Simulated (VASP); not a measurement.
# Pt2W (Immm) in VASP: notebook, part 2 of 3

VASP 6.6.1.

### 3 Single point, LDA

This run uses another cell than the first one, of 15.83 Å³/atom.

Contents of INCAR:

```
SYSTEM = Pt2W
  PREC = Accurate
  ENCUT = 520
  EDIFF = 1E-6
  ISMEAR = -1
  SIGMA = 0.05
  LREAL = .FALSE.
  LASPH = .TRUE.
  NELM = 100
  ALGO = Fast
  ISIF = 2
  LWAVE = .FALSE.
  LCHARG = .TRUE.
  LELF = .TRUE.
  LVHAR = .TRUE.
  NBANDS = 24
```

Contents of KPOINTS:

```
regular mesh
0
G
  12 12 12
  0 0 0
```

Contents of POSCAR:

```
Pt2W
1.0
   -1.4046100033      2.0082875996      4.2079172674
    1.4046100033     -2.0082875996      4.2079172674
    1.4046100033      2.0082875996     -4.2079172674
Pt W
2 1
Direct
    0.3367753000      0.3367753000      0.0000000000
    0.6632247000      0.6632247000      0.0000000000
    0.0000000000      0.0000000000      0.0000000000
```

Potentials or basis: VASP PAW LDA potentials, release 64 (Pt, W_sv).

On the command line:

```console
$ cat potpaw_LDA.64/Pt/POTCAR potpaw_LDA.64/W_sv/POTCAR > POTCAR
$ mpirun -np 1 vasp_std > vasp.out
```

OUTCAR:

```text
SYSTEM = Pt2W
   PREC = Accurate
   ENCUT = 520
   EDIFF = 1E-6
   ISMEAR = -1
   LREAL = .FALSE.
   LASPH = .TRUE.
   NELM = 100
   ISIF = 2

 ion  position               nearest neighbor table
   1  0.337  0.337  0.000-   2 2.75   3 2.81   3 2.81   3 2.81   3 2.81   3 2.83   2 2.85   2 2.85
                             2 2.85   2 2.85
   2  0.663  0.663  0.000-   1 2.75   3 2.81   3 2.81   3 2.81   3 2.81   3 2.83   1 2.85   1 2.85
                             1 2.85   1 2.85
   3  0.000  0.000  0.000-   2 2.81   2 2.81   2 2.81   1 2.81   2 2.81   1 2.81   1 2.81   1 2.81
                             1 2.83   2 2.83

  LATTYP: Found a body centered orthorhombic cell.
 ALAT       =     2.8092200066
 B/A-ratio  =     1.4297830678
 C/A-ratio  =     2.9957904739

  Lattice vectors:

 A1 = (  -1.4046100033,   2.0082875996,   4.2079172674)
 A2 = (   1.4046100033,  -2.0082875996,   4.2079172674)
 A3 = (   1.4046100033,   2.0082875996,  -4.2079172674)

Analysis of symmetry for initial positions (statically):
=====================================================================
 Subroutine PRICEL returns:
 Original cell was already a primitive cell.

 Routine SETGRP: Setting up the symmetry group for a
 body centered orthorhombic supercell.

 Subroutine GETGRP returns: Found  8 space group operations
 (whereof  8 operations were pure point group operations)
 out of a pool of  8 trial point group operations.

The static configuration has the point symmetry D_2h.

Analysis of symmetry for dynamics (positions and initial velocities):
=====================================================================
 Subroutine PRICEL returns:
 Original cell was already a primitive cell.

 Routine SETGRP: Setting up the symmetry group for a
 body centered orthorhombic supercell.

 Subroutine GETGRP returns: Found  8 space group operations
 (whereof  8 operations were pure point group operations)
 out of a pool of  8 trial point group operations.

The dynamic configuration has the point symmetry D_2h.

 Subroutine INISYM returns: Found  8 space group operations
 (whereof  8 operations are pure point group operations),
 and found     1 'primitive' translations

----------------------------------------------------------------------------------------

                                     Primitive cell

  volume of cell :      47.4798

  direct lattice vectors                    reciprocal lattice vectors
    -1.404610003  2.008287600  4.207917267     0.000000000  0.248968325  0.118823629
     1.404610003 -2.008287600  4.207917267     0.355970696  0.000000000  0.118823629
     1.404610003  2.008287600 -4.207917267     0.355970696  0.248968325  0.000000000

  length of vectors
     4.869570420  4.869570420  4.869570420     0.275870045  0.375278818  0.434396550

  position of ions in fractional coordinates (direct lattice)
     0.336775300  0.336775300  0.000000000
     0.663224700  0.663224700  0.000000000
     0.000000000  0.000000000  0.000000000

  ion indices of the primitive-cell ions
   primitive index   ion index
                 1           1
                 2           2
                 3           3

----------------------------------------------------------------------------------------

 KPOINTS: regular mesh

Automatic generation of k-mesh.
 Grid dimensions read from file:
 generate k-points for:   12   12   12

 Generating k-lattice:

  Cartesian coordinates                     Fractional coordinates (reciprocal lattice)
     0.000000000  0.020747360  0.009901969     0.083333333  0.000000000  0.000000000
     0.029664225  0.000000000  0.009901969     0.000000000  0.083333333  0.000000000
     0.029664225  0.020747360  0.000000000     0.000000000  0.000000000  0.083333333

  Length of vectors
     0.022989170  0.031273235  0.036199713

  Shift w.r.t. Gamma in fractional coordinates (k-lattice)
     0.000000000  0.000000000  0.000000000

 Subroutine IBZKPT returns following result:
 ===========================================

 Found    280 irreducible k-points:

 Following reciprocal coordinates:
            Coordinates               Weight
  0.000000  0.000000  0.000000      1.000000
  0.083333  0.000000 -0.000000      4.000000
  0.166667  0.000000 -0.000000      4.000000
  0.250000  0.000000 -0.000000      4.000000
  0.333333  0.000000 -0.000000      4.000000
  0.416667 -0.000000  0.000000      4.000000
[... 16 lines left out ...]
  0.250000  0.166667 -0.000000      8.000000
  0.333333  0.166667 -0.000000      8.000000
 [... further k-points ...]
   k-points           NKPTS =    280   k-points in BZ     NKDIM =    280   number of bands    NBANDS=     24
   number of dos      NEDOS =    301   number of ions     NIONS =      3
   total plane-waves  NPLWV =  46656
   dimension x,y,z NGX =    36 NGY =   36 NGZ =   36
   dimension x,y,z NGXF=    72 NGYF=   72 NGZF=   72
   ions per type =               2   1
   NGX,Y,Z   is equivalent  to a cutoff of  12.29, 12.29, 12.29 a.u.
   NGXF,Y,Z  is equivalent  to a cutoff of  24.58, 24.58, 24.58 a.u.
 SYSTEM =  Pt2W
   PREC   = accura    normal or accurate (medium, high low for compatibility)
   ISTART =      0    job   : 0-new  1-cont  2-samecut
   ICHARG =      2    charge: 1-file 2-atom 10-const
   ISPIN  =      1    spin polarized calculation?
   LNONCOLLINEAR =      F non collinear calculations
   LSORBIT =      F    spin-orbit coupling
   LASPH  =      T    aspherical Exc in radial PAW
   ENCUT  =  520.0 eV  38.22 Ry    6.18 a.u.   9.05  9.05  9.05*2*pi/ulx,y,z
   NELM   =    100;   NELMIN=  2; NELMDL= -5     # of ELM steps
   EDIFF  = 0.1E-05   stopping-criterion for ELM
   LREAL  =      F    real-space projection
   EDIFFG = 0.1E-04   stopping-criterion for IOM
   NSW    =      0    number of steps for IOM
   IBRION =     -1    ionic relax: 0-MD 1-quasi-New 2-CG
   NFREE  =      0    steps in history (QN), initial steepest desc. (CG)
   ISIF   =      2    stress and relaxation
   ISYM   =      2    0-nonsym 1-usesym 2-fastsym
   POTIM  = 0.5000    time-step for ionic-motion
   TEBEG  =    0.0;   TEEND  =   0.0 temperature during run
   PSTRESS=    0.0 pullay stress
   NELECT =      34.0000    total number of electrons
   NUPDOWN=      -1.0000    fix difference up-down
   EMIN   =  10.00;   EMAX   =-10.00  energy-range for DOS
   EFERMI =   0.00;   METHOD = LEGACY
   ISMEAR =    -1;   SIGMA  =   0.05  broadening in eV -4-tet -1-fermi 0-gaus
   EFERMI_NEDOS =   21; number of points for ismear=-14 and -15
   IALGO  =     68    algorithm
   IMIX   =      4    mixing-type and parameters
     AMIX     =   0.40;   BMIX     =  1.00
     AMIX_MAG =   1.60;   BMIX_MAG =  1.00
  volume/ion in A,a.u.               =      15.83       106.80
  Fermi-wavevector in a.u.,A,eV,Ry     =   1.464642  2.767772 29.186899  2.145177
  Thomas-Fermi vector in A             =   2.580594
   LORBIT       =      0    0 simple, 1 ext, 2 COOP (PROOUT), +10 PAW based schemes
   GGA     = CA    functional components
   LHFCALC =     F    Hartree Fock is set to
   AEXX    =    0.0000 exact exchange contribution
   IVDW    =     0    specifies the selected vdW correction
   LEPSILON=     F    determine dielectric tensor
   LRPA    =     F    only Hartree local field effects (RPA)
 non-spin polarized calculation
 RMM-DIIS sequential band-by-band and
  energy-cutoff  :      520.00
  volume of cell :       47.48
 maximum number of plane-waves:      1299
   NGX = 19   NGY = 19   NGZ = 19

 number of electron      34.0000002 magnetization

 Free energy of the ion-electron system (eV)
  ---------------------------------------------------
  ext. energy  EPLUGINS =         0.00000000
  ---------------------------------------------------
  free energy    TOTEN  =       -30.06389364 eV

  energy without entropy =      -30.05052522  energy(sigma->0) =      -30.05720943

 E-fermi :  11.0356     XC(G=0): -13.5631

 val. band max:       11.0267411447   @ k =  -0.2500   0.3333   0.0833
 cond. band min:      11.0362904175   @ k =  -0.3333  -0.4167   0.3333
 fundamental gap:      0.0095492728
 Fermi energy:        11.0356165108

 k-point     1 :       0.0000    0.0000    0.0000
  band No.  band energies     occupation
      1     -63.2578      2.00000
      2     -27.7331      2.00000
      3     -27.6857      2.00000
      4     -27.2074      2.00000
      5       0.9161      2.00000
      6       5.0898      2.00000
[... 637 lines left out ...]
     23      18.0620      0.00000
     24      21.7200      0.00000

 [... further k-points ...]

------------------------ aborting loop because EDIFF is reached ----------------------------------------

  FORCE on cell =-STRESS in cart. coord.  units (eV):
  Direction    XX          YY          ZZ          XY          YZ          ZX
  --------------------------------------------------------------------------------------
  -------------------------------------------------------------------------------------
  Total       -5.5430285     -6.1206755     -5.9109399      0.0000000      0.0000000      0.0000000
  in kB     -187.0461798   -206.5385344   -199.4611319      0.0000000      0.0000000      0.0000000
  external PRESSURE =    -197.6819487 kB  Pullay stress =       0.0000000 kB

 VOLUME and BASIS-vectors are now :
 -----------------------------------------------------------------------------
  energy-cutoff  :      520.00
  volume of cell :       47.48
      direct lattice vectors                 reciprocal lattice vectors
    -1.404610003  2.008287600  4.207917267     0.000000000  0.248968325  0.118823629
     1.404610003 -2.008287600  4.207917267     0.355970696  0.000000000  0.118823629
     1.404610003  2.008287600 -4.207917267     0.355970696  0.248968325  0.000000000

 POSITION                                       TOTAL-FORCE (eV/Angst)
 -----------------------------------------------------------------------------------
      0.00000      0.00000      2.83425        -0.000000      0.000000      0.106756
      0.00000      0.00000      5.58159         0.000000      0.000000     -0.106756
      0.00000      0.00000      0.00000        -0.000000     -0.000000     -0.000000
 -----------------------------------------------------------------------------------
    total drift:                               -0.000000     -0.000000      0.000000

  FREE ENERGIE OF THE ION-ELECTRON SYSTEM (eV)
  ---------------------------------------------------
  free  energy   TOTEN  =       -30.0638936359 eV

  energy  without entropy=      -30.0505252191  energy(sigma->0) =      -30.05720943
```

OSZICAR:

```text
N       E                     dE             d eps       ncg     rms          rms(c)
DAV:   1     0.258831881274E+03    0.25883E+03   -0.17278E+04 13440   0.148E+03
DAV:   2    -0.233907202565E+02   -0.28222E+03   -0.26873E+03 15608   0.389E+02
DAV:   3    -0.318881900486E+02   -0.84975E+01   -0.83677E+01 15328   0.664E+01
DAV:   4    -0.319623593166E+02   -0.74169E-01   -0.74155E-01 15104   0.639E+00
DAV:   5    -0.319634227490E+02   -0.10634E-02   -0.10634E-02 15744   0.776E-01    0.233E+01
RMM:   6    -0.303541228981E+02    0.16093E+01   -0.26817E+00 13554   0.110E+01    0.989E+00
RMM:   7    -0.302158716831E+02    0.13825E+00   -0.12203E+00 14857   0.661E+00    0.308E+00
RMM:   8    -0.300741850597E+02    0.14169E+00   -0.17623E-01 15648   0.258E+00    0.197E+00
RMM:   9    -0.300657762403E+02    0.84088E-02   -0.38516E-02 14889   0.140E+00    0.573E-01
RMM:  10    -0.300638076787E+02    0.19686E-02   -0.75074E-03 15374   0.617E-01    0.103E-01
RMM:  11    -0.300638919898E+02   -0.84311E-04   -0.11573E-03 17547   0.213E-01    0.729E-02
RMM:  12    -0.300638919003E+02    0.89484E-07   -0.14745E-04 16651   0.782E-02    0.338E-02
RMM:  13    -0.300638933563E+02   -0.14561E-05   -0.33416E-05 18789   0.379E-02    0.113E-02
RMM:  14    -0.300638936359E+02   -0.27956E-06   -0.86567E-06 15662   0.189E-02
   1 F= -.30063894E+02 E0= -.30057209E+02  d E =-.133684E-01
```

stdout:

```text
POSCAR found type information on POSCAR PtW
 POSCAR found :  2 types and       3 ions
 scaLAPACK will be used
 LDA part: xc-table for (Slater(with rela. corr.)+CA(PZ))
 , standard interpolation
 POSCAR, INCAR and KPOINTS ok, starting setup
 FFT: planning ... GRIDC
 FFT: planning ... GRID_SOFT
 FFT: planning ... GRID
 WAVECAR not read
 entering main loop
WARNING in EDDRMM: call to ZHEGV failed, returncode =   8  4     24
```

Run time: 3.9 min. Hardware: 1 thread of Intel Xeon Platinum 8559C (Emerald Rapids), shared host; peak memory 0.41 GiB.

Results:

* Free energy: -30.0639 eV
* Pressure: -19.8 GPa
* Largest force: 0.107 eV/Å
* Band gap on the k mesh: zero (bands 17 and 18 overlap by 2.16 eV)

Forces on the atoms (eV/Å):
```
Pt   0.000  0.000  0.107
Pt   0.000  0.000 -0.107
W    0.000  0.000  0.000
```

Stress tensor (GPa, compression positive):
```
-18.70   0.00   0.00
  0.00 -20.65   0.00
  0.00   0.00 -19.95
```

Levels at points of the mesh, in eV from the Fermi level:
```csv
k point,band 15,band 16,band 17,band 18,band 19,band 20
"(0.00, 0.00, 0.00)",-2.08,-2.01,-1.27,-0.78,1.36,2.38
"(0.50, 0.00, 0.00)",-2.11,-1.61,-1.07,-0.50,0.84,1.49
"(0.00, 0.50, 0.00)",0.15,0.38,0.70,1.51,1.53,1.85
"(0.50, 0.50, 0.00)",-0.66,-0.50,-0.43,0.58,1.12,2.93
"(0.50, 0.50, 0.50)",-1.93,-1.76,-0.98,1.57,1.68,1.70
```

Caveat: the cell stands under tension; spin-orbit coupling is left out, which moves the levels of the heavy elements.

(Continued in part 3 of 3.)
